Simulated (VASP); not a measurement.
# RhPb (P6/mmm) in VASP: relaxation of cell and atoms with PBEsol

Aim: the relaxation of cell and atoms of RhPb with PBEsol.

Everything below comes from runs of VASP 6.6.1. Logs are shortened: lines on timing, memory, paths and dates and some standing lists are left out, and cuts for length are marked.

## (1) The crystal as given

It takes space group P6/mmm (No. 191, hexagonal). The conventional cell has a = 5.678 Å, b = 5.678 Å, c = 4.428 Å, α = 90.00°, β = 90.00°, γ = 120.00°. Rh (site symmetry mmm) has 6 Pb at 2.75 to 2.84 Å and 4 Rh at 2.84 Å as nearest neighbours. Around Pb (site symmetry -6m2) lie 6 Rh at 2.75 Å. Pb (site symmetry 6/mmm) is surrounded by 6 Rh at 2.84 Å.

## (2) Relaxation of cell and atoms, PBEsol

File INCAR:

```
SYSTEM = RhPb
ALGO = Normal
EDIFF = 1E-7
EDIFFG = -0.004
ENCUT = 600
GGA = PS
IBRION = 2
ISIF = 3
ISMEAR = 0
LASPH = .True.
LCHARG = .False.
LREAL = .False.
LWAVE = .False.
NELM = 80
NSW = 80
PREC = Accurate
SIGMA = 0.1
```

File KPOINTS:

```
k-points
0
Gamma
  9 9 8
  0 0 0
```

File POSCAR:

```
RhPb
1.0
    5.6780000000      0.0000000000      0.0000000000
   -2.8390000000      4.9172922400      0.0000000000
    0.0000000000      0.0000000000      4.4280000000
Rh Pb
3 3
Direct
    0.5000000000      0.0000000000      0.0000000000
    0.5000000000      0.5000000000      0.0000000000
    0.0000000000      0.5000000000      0.0000000000
    0.3333333300      0.6666666700      0.5000000000
    0.6666666700      0.3333333300      0.5000000000
    0.0000000000      0.0000000000      0.0000000000
```

Potentials or basis: VASP PAW PBE potentials, release 64 (Rh_pv, Pb_d).

On the command line:

```bash
> cat potpaw_PBE.64/Rh_pv/POTCAR potpaw_PBE.64/Pb_d/POTCAR > POTCAR
> mpirun -np 1 vasp_std > vasp.out
```

OUTCAR:

```text
SYSTEM = RhPb
   EDIFF = 1E-7
   EDIFFG = -0.004
   ENCUT = 600
   GGA = PS
   IBRION = 2
   ISIF = 3
   ISMEAR = 0
   LASPH = .True.
   LREAL = .False.
   NELM = 80
   NSW = 80
   PREC = Accurate

 ion  position               nearest neighbor table
   1  0.500  0.000  0.000-   4 2.75   5 2.75   4 2.75   5 2.75   2 2.84   3 2.84   2 2.84   3 2.84
                             6 2.84   6 2.84
   2  0.500  0.500  0.000-   4 2.75   5 2.75   4 2.75   5 2.75   1 2.84   6 2.84   1 2.84   6 2.84
                             3 2.84   3 2.84
   3  0.000  0.500  0.000-   4 2.75   5 2.75   4 2.75   5 2.75   1 2.84   6 2.84   6 2.84   1 2.84
                             2 2.84   2 2.84
   4  0.333  0.667  0.500-   1 2.75   1 2.75   3 2.75   3 2.75   2 2.75   2 2.75   5 3.28   5 3.28
                             5 3.28   6 3.96   6 3.96   6 3.96   6 3.96   6 3.96   6 3.96
   5  0.667  0.333  0.500-   1 2.75   1 2.75   3 2.75   3 2.75   2 2.75   2 2.75   4 3.28   4 3.28
                             4 3.28   6 3.96   6 3.96   6 3.96   6 3.96   6 3.96   6 3.96
   6  0.000  0.000  0.000-   2 2.84   3 2.84   3 2.84   2 2.84   1 2.84   1 2.84   5 3.96   4 3.96
                             5 3.96   4 3.96   5 3.96   5 3.96   4 3.96   4 3.96   5 3.96   4 3.96

  LATTYP: Found a hexagonal cell.
 ALAT       =     5.6780000000
 C/A-ratio  =     0.7798520606

  Lattice vectors:

 A1 = (   5.6780000000,   0.0000000000,   0.0000000000)
 A2 = (  -2.8390000000,   4.9172922400,   0.0000000000)
 A3 = (   0.0000000000,   0.0000000000,   4.4280000000)

Analysis of symmetry for initial positions (statically):
=====================================================================
 Subroutine PRICEL returns:
 Original cell was already a primitive cell.

 Routine SETGRP: Setting up the symmetry group for a
 hexagonal supercell.

 Subroutine GETGRP returns: Found 24 space group operations
 (whereof 24 operations were pure point group operations)
 out of a pool of 24 trial point group operations.

The static configuration has the point symmetry D_6h.

Analysis of symmetry for dynamics (positions and initial velocities):
=====================================================================
 Subroutine PRICEL returns:
 Original cell was already a primitive cell.

 Routine SETGRP: Setting up the symmetry group for a
 hexagonal supercell.

 Subroutine GETGRP returns: Found 24 space group operations
 (whereof 24 operations were pure point group operations)
 out of a pool of 24 trial point group operations.

The dynamic configuration has the point symmetry D_6h.

 Subroutine INISYM returns: Found 24 space group operations
 (whereof 24 operations are pure point group operations),
 and found     1 'primitive' translations

[... 118 lines left out ...]
   EFERMI_NEDOS =   21; number of points for ismear=-14 and -15
   IALGO  =     38    algorithm
   IMIX   =      4    mixing-type and parameters
     AMIX     =   0.40;   BMIX     =  1.00
     AMIX_MAG =   1.60;   BMIX_MAG =  1.00
  volume/ion in A,a.u.               =      20.61       139.05
  Fermi-wavevector in a.u.,A,eV,Ry     =   1.456146  2.751717 28.849263  2.120361
  Thomas-Fermi vector in A             =   2.573098
   LORBIT       =      0    0 simple, 1 ext, 2 COOP (PROOUT), +10 PAW based schemes
   GGA     = PS    functional components
   LHFCALC =     F    Hartree Fock is set to
   AEXX    =    0.0000 exact exchange contribution
   IVDW    =     0    specifies the selected vdW correction
   LEPSILON=     F    determine dielectric tensor
   LRPA    =     F    only Hartree local field effects (RPA)
 conjugate gradient relaxation of ions
 non-spin polarized calculation
 Gauss-broadening in eV      SIGMA  =   0.10
  energy-cutoff  :      600.00
  volume of cell :      123.63
 maximum number of plane-waves:      4169
 NGX is ok and might be reduce to    48
   NGX = 23   NGY = 23   NGZ = 17

--------------------------------------- Ionic step        1  -------------------------------------------

 number of electron      86.9999996 magnetization

 Free energy of the ion-electron system (eV)
  ---------------------------------------------------
  ext. energy  EPLUGINS =         0.00000000
  ---------------------------------------------------
  free energy    TOTEN  =       -36.83456405 eV

  energy without entropy =      -36.82531815  energy(sigma->0) =      -36.82994110

------------------------ aborting loop because EDIFF is reached ----------------------------------------

  FORCE on cell =-STRESS in cart. coord.  units (eV):
  Direction    XX          YY          ZZ          XY          YZ          ZX
  --------------------------------------------------------------------------------------
  -------------------------------------------------------------------------------------
  Total       -0.4338725     -0.4338725      0.2859213      0.0000000      0.0000000      0.0000000
  in kB       -5.6226835     -5.6226835      3.7053402      0.0000000      0.0000000      0.0000000
  external PRESSURE =      -2.5133423 kB  Pullay stress =       0.0000000 kB
[... 147 lines left out ...]
--------------------------------------- Ionic step        5  -------------------------------------------

 number of electron      86.9999989 magnetization

 Free energy of the ion-electron system (eV)
  ---------------------------------------------------
  ext. energy  EPLUGINS =         0.00000000
  ---------------------------------------------------
  free energy    TOTEN  =       -36.83611564 eV

  energy without entropy =      -36.82675535  energy(sigma->0) =      -36.83143549

 E-fermi :   9.1285     XC(G=0): -11.8486

 val. band max:        9.1279983000   @ k =   0.0000   0.0000   0.0000
 cond. band min:       9.1465825120   @ k =   0.0000   0.0000   0.2500
 fundamental gap:      0.0185842120
 Fermi energy:         9.1285031598

 k-point     1 :       0.0000    0.0000    0.0000
  band No.  band energies     occupation
      1     -36.9604      2.00000
      2     -36.7896      2.00000
      3     -36.7774      2.00000
      4     -36.7774      2.00000
      5     -36.7541      2.00000
      6     -36.7541      2.00000
[... 1309 lines left out ...]
     51      14.5424      0.00000
     52      15.0937      0.00000

 [... further k-points ...]

------------------------ aborting loop because EDIFF is reached ----------------------------------------

  FORCE on cell =-STRESS in cart. coord.  units (eV):
  Direction    XX          YY          ZZ          XY          YZ          ZX
  --------------------------------------------------------------------------------------
  -------------------------------------------------------------------------------------
  Total        0.0027828      0.0027828      0.0033498      0.0000000     -0.0000000      0.0000000
  in kB        0.0361333      0.0361333      0.0434956      0.0000000     -0.0000000      0.0000000
  external PRESSURE =       0.0385874 kB  Pullay stress =       0.0000000 kB
[... 21 lines left out ...]
  FREE ENERGIE OF THE ION-ELECTRON SYSTEM (eV)
  ---------------------------------------------------
  free  energy   TOTEN  =       -36.8361156352 eV

  energy  without entropy=      -36.8267553460  energy(sigma->0) =      -36.83143549

 reached required accuracy - stopping structural energy minimisation
```

CONTCAR:

```text
RhPb
   1.00000000000000
     5.6636248526604174    0.0000000000000000    0.0000000000000000
    -2.8318124263302087    4.9048429972412046    0.0000000000000000
     0.0000000000000000   -0.0000000000000000    4.4418724919195016
  Rh              Pb
     3     3
Direct
     0.5000000000000000    0.0000000000000000    0.0000000000000000
     0.5000000000000000    0.5000000000000000    0.0000000000000000
     0.0000000000000000    0.5000000000000000    0.0000000000000000
     0.3333333300000021    0.6666666699999979    0.5000000000000000
     0.6666666699999979    0.3333333300000021    0.5000000000000000
     0.0000000000000000    0.0000000000000000    0.0000000000000000

  0.00000000E+00  0.00000000E+00  0.00000000E+00
  0.00000000E+00  0.00000000E+00  0.00000000E+00
  0.00000000E+00  0.00000000E+00  0.00000000E+00
  0.00000000E+00  0.00000000E+00  0.00000000E+00
  0.00000000E+00  0.00000000E+00  0.00000000E+00
  0.00000000E+00  0.00000000E+00  0.00000000E+00
```

It took 21 min on 1 thread of Intel Xeon Platinum 8375C at 2.90GHz (Ice Lake), shared host; peak memory 0.53 GiB.

What came out:

* Free energy: -36.8361 eV
* Relaxed volume: 20.57 Å³/atom
* Relaxed cell: a = 5.664 Å, b = 5.664 Å, c = 4.442 Å, α = 90.00°, β = 90.00°, γ = 120.00°
* Space group after relaxing (to 0.05 Å): P6/mmm (No. 191)
* Energy gained by relaxing: 0.3 meV/atom
* Ionic steps: 5
* Pressure after relaxing: 0.0 GPa
* Band gap on the k mesh: none (metal or under the smearing width)

Step by step:
```
step  energy change (eV)  largest force (eV/Å)  pressure (GPa)  volume (Å³)
   1              0.0000                0.0000           -0.25       123.63
   2             -0.0012                0.0000            0.37       123.05
   3             -0.0014                0.0000            0.20       123.21
   4             -0.0014                0.0000           -0.14       123.53
   5             -0.0016                0.0000            0.00       123.39
```

Final structure:
```
Rh Pb
1.0
     5.66362    0.00000    0.00000
    -2.83181    4.90484    0.00000
     0.00000    0.00000    4.44187
Rh Pb
3 3
Direct
  0.50000 0.00000 0.00000
  0.50000 0.50000 0.00000
  0.00000 0.50000 0.00000
  0.33333 0.66667 0.50000
  0.66667 0.33333 0.50000
  0.00000 0.00000 0.00000
```

Caveat: the PAW data sets were made with another functional, which shifts forces and pressure a little. Spin-orbit coupling is left out, which matters for the levels of Pb.
